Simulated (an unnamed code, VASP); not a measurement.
# RuS2 (Laurite) in two plane-wave programs, part 2 of 2

Aim: how closely do two programs agree when they are given the same cell, functional and k mesh? The cell is taken from a series of runs on this material, whose earlier steps may have relaxed, scaled, displaced or heated it; both programs get it as it stands.

VASP 6.6.1 and the unnamed code.

So far: The starting structure; the unnamed code: single point, PBE; VASP: single point, PBE; Side by side.

## Step 5: VASP: single point, LDA

Level of this step: LDA, no spin polarisation; plane waves and PAW (Ru_pv, S) (VASP).

A single point takes one fixed geometry, so differences don't come from the geometry; what else differs is listed under the comparison.

INCAR

```
SYSTEM = RuS2
PREC = Accurate
ENCUT = 400
EDIFF = 1E-06
NELM = 120
ISMEAR = 0
SIGMA = 0.01
LREAL = .FALSE.
ALGO = Normal
GGA = PW92
NBANDS = 64
LASPH = .TRUE.
LORBIT = 11
LWAVE = .FALSE.
LCHARG = .FALSE.
ISIF = 2
GGA_COMPAT = .FALSE.
EFERMI = MIDGAP
KPAR = 2
```

POSCAR

```
RuS2
1.0
    5.6106000000      0.0000000000      0.0000000000
    0.0000000000      5.6106000000      0.0000000000
    0.0000000000      0.0000000000      5.6106000000
Ru S
4 8
Direct
    0.0000000000      0.5000000000      0.5000000000
    0.5000000000      0.5000000000      0.0000000000
    0.5000000000      0.0000000000      0.5000000000
    0.0000000000      0.0000000000      0.0000000000
    0.3883100000      0.1116900000      0.8883100000
    0.1116900000      0.8883100000      0.3883100000
    0.8883100000      0.3883100000      0.1116900000
    0.6116900000      0.6116900000      0.6116900000
    0.6116900000      0.8883100000      0.1116900000
    0.8883100000      0.1116900000      0.6116900000
    0.1116900000      0.6116900000      0.8883100000
    0.3883100000      0.3883100000      0.3883100000
```

KPOINTS

```
Automatic mesh
0
Gamma
4 4 4
0 0 0
```

The projector-augmented-wave data sets are Ru_pv and S (LDA family, release 64).

The run is started by

```console
> mpirun -np 2 vasp_std
```

Numbers of over 12 decimals in the logs are rounded to 6 here.

What it wrote:

```text
[banner, memory and clock lines left out]
running    2 mpi-ranks, on    1 nodes
[...]
|                                                                             |
|               ----> ADVICE to this user running VASP <----                  |
|                                                                             |
|     You enforced a specific xc type in the INCAR file but a different       |
|     [... a line on the potential file left out ...]
|     I HOPE YOU KNOW WHAT YOU ARE DOING!                                     |
|                                                                             |

 LDA part: xc-table for (Slater(with rela. corr.)+PW92), standard interpolation
 POSCAR, INCAR and KPOINTS ok, starting setup
[...]
entering main loop
       N       E                     dE             d eps       ncg     rms          rms(c)
DAV:   1     0.858286168224E+03    0.85829E+03   -0.49044E+04  1584   0.130E+03
DAV:   2    -0.294257519692E+02   -0.88771E+03   -0.85750E+03  1584   0.380E+02
DAV:   3    -0.895986115861E+02   -0.60173E+02   -0.58723E+02  1712   0.915E+01
DAV:   4    -0.911985286566E+02   -0.15999E+01   -0.15896E+01  1616   0.152E+01
[...]
DAV:  11    -0.890892403440E+02    0.12795E-03   -0.60499E-04  1536   0.115E-01    0.588E-02
DAV:  12    -0.890892434328E+02   -0.30888E-05   -0.15273E-04  1552   0.612E-02    0.380E-02
DAV:  13    -0.890892425635E+02    0.86931E-06   -0.63639E-06  1568   0.106E-02
   1 F= -.89089243E+02 E0= -.89089243E+02  d E =0.000000E+00
```

From OUTCAR (step 5):

```text
  Total       -7.5203131     -7.5203131     -7.5203131     -0.0000000     -0.0000000      0.0000000
  in kB      -68.2210789    -68.2210789    -68.2210789     -0.0000000     -0.0000000      0.0000000
  external PRESSURE =     -68.2210789 kB  Pullay stress =       0.0000000 kB

 POSITION                                       TOTAL-FORCE (eV/Angst)
 -----------------------------------------------------------------------------------
      0.00000      2.80530      2.80530         0.000000      0.000000      0.000000
      2.80530      2.80530      0.00000         0.000000      0.000000      0.000000
      2.80530      0.00000      2.80530         0.000000      0.000000      0.000000
      0.00000      0.00000      0.00000         0.000000      0.000000      0.000000
      2.17865      0.62665      4.98395        -0.177639      0.177639     -0.177639
      0.62665      4.98395      2.17865         0.177639     -0.177639     -0.177639
      4.98395      2.17865      0.62665        -0.177639     -0.177639      0.177639
      3.43195      3.43195      3.43195         0.177639      0.177639      0.177639
      3.43195      4.98395      0.62665         0.177639     -0.177639      0.177639
      4.98395      0.62665      3.43195        -0.177639      0.177639      0.177639
      0.62665      3.43195      4.98395         0.177639      0.177639     -0.177639
      2.17865      2.17865      2.17865        -0.177639     -0.177639     -0.177639
 -----------------------------------------------------------------------------------
    total drift:                               -0.000000      0.000000     -0.000000

  FREE ENERGIE OF THE ION-ELECTRON SYSTEM (eV)
  ---------------------------------------------------
  free  energy   TOTEN  =       -89.0892425635 eV

  energy  without entropy=      -89.0892425635  energy(sigma->0) =      -89.08924256

[... 2 parts as in an earlier step ...]

[... 1 further part left out ...]
[key lines of the parts left out:]
E-fermi :   9.2056
```

The run ends at a pressure of -6.82 GPa, with forces up to 0.31 eV/Å.

## Step 6: unnamed code: single point, LDA

The same cell, functional (in two slightly different forms) and mesh now go to the unnamed code, which takes its cutoff from its data sets.

The cell is taken from a series of runs on this material, whose earlier steps may have relaxed, scaled, displaced or heated it; both programs get it as it stands.

input.yaml

```yaml
crystal:
  lattice:
    - [5.6106, 0.0, 0.0]
    - [0.0, 5.6106, 0.0]
    - [0.0, 0.0, 5.6106]
  atoms:
    - { symbol: Ru, position: [0.0, 0.5, 0.5] }
    - { symbol: Ru, position: [0.5, 0.5, 0.0] }
    - { symbol: Ru, position: [0.5, 0.0, 0.5] }
    - { symbol: Ru, position: [0.0, 0.0, 0.0] }
    - { symbol: S, position: [0.38831, 0.11169, 0.88831] }
    - { symbol: S, position: [0.11169, 0.88831, 0.38831] }
    - { symbol: S, position: [0.88831, 0.38831, 0.11169] }
    - { symbol: S, position: [0.61169, 0.61169, 0.61169] }
    - { symbol: S, position: [0.61169, 0.88831, 0.11169] }
    - { symbol: S, position: [0.88831, 0.11169, 0.61169] }
    - { symbol: S, position: [0.11169, 0.61169, 0.88831] }
    - { symbol: S, position: [0.38831, 0.38831, 0.38831] }
kpoints:
  mp_grid: { grid: [4, 4, 4] }
scf:
  occupations: { method: fixed }
hamiltonian:
  xc: lda
  pseudopotentials: { kind: paw }
output:
  optics:
    e_range: [0, 14]
    de: 0.05
    sigma: 0.15
    nscf_kmesh: { grid: [4, 4, 4] }
    bands: { spectra_wanted_up_to: 14 }
```

The run is started by

```console
> dft run input.yaml --threads 4 --pin off --max-ram 8192MiB --backend cpu --events-out ev --progress --plain --runs-dir out
```

What it wrote:

```text
[...]
Crystal: 12 atoms, lattice volume = 176.615 Å³
Basis set: ecut = 420 eV, 3407 PW (Γ)
Bands: 68, of which v1, the nominal top of the filled ones, is band 56 counted from 1 (55 counted from 0)
Symmetry: 24 space group operations
[...]
k-points: 11 of 64
[...]
--- Band table (eV; the first three rows and the last of 11) ---
  k-point 0: bands = [... 52 lower, 12.6096, 12.6096, 12.6096, 12.9346, 13.8554, 15.7355, 15.7355, 15.7355, ... 8 higher]
  k-point 1: bands = [... 52 lower, 12.5834, 12.7002, 12.8857, 12.9978, 14.5093, 15.3331, 15.6029, 15.7464, ... 8 higher]
  k-point 2: bands = [... 52 lower, 12.8629, 12.8629, 13.1437, 13.1437, 15.1913, 15.1913, 15.4698, 15.4698, ... 8 higher]
  k-point 10: bands = [... 52 lower, 12.4679, 12.4679, 12.4679, 12.4679, 15.3741, 15.3741, 15.3741, 15.3741, ... 8 higher]
[key lines of the parts left out:]
SCF converged after 10 iterations
Free energy (F): -29998.261537 eV
Fermi energy:    13.143742 eV
```

Elapsed: 68 s, on 4 threads of Arm Neoverse V1, shared host; peak memory 1.7 GiB.

## Step 7: Side by side

What differs besides the data sets and the points named for the pairs above, as far as they apply: the data sets hold 112 valence electrons in the unnamed code (on its default PAW (the set named soft_2) files) and 104 in VASP; VASP's log shows a relativistic correction to its local exchange, the unnamed code's none. Total energies have different zeros and are not compared.

Compared:

```tsv
quantity	unnamed code	VASP	difference
gap on the k mesh (eV)	0.712	0.708	+0.004
```

A gap on the mesh is an upper bound, since the band edges may lie between its points.

## Step 8: What came out

| Property | Result |
| --- | --- |
| difference in gap on the k mesh (single point, PBE) | 0.0030 eV |
| difference in gap on the k mesh (single point, LDA) | 0.0038 eV |

The difference in gap on the k mesh is 0.0038 eV (single point, LDA), within the 0.08 eV picked in this series as the mark of a large difference. The data sets hold unlike numbers of valence electrons (112 in the unnamed code and 104 in VASP), so part of the differences may come from the potentials. Such differences can come from data sets, numerical settings and the points named under the comparisons, not from the functional's error against experiment.

[Lines on the potential files, build, host, timing and source positions are cut from VASP's logs without a mark.]

[Logs are printed without paths, hosts, clocks, repeated set-up lines and the standing remarks that a program may print on its own settings, such as how far it seeks lower states.]

[Hosts, paths, dates, database ids (printed as entryN), source tags and the programs' standing remarks are cut or masked in the printed files.]

[VASP runs that did not converge can be left out without a line of their own.]
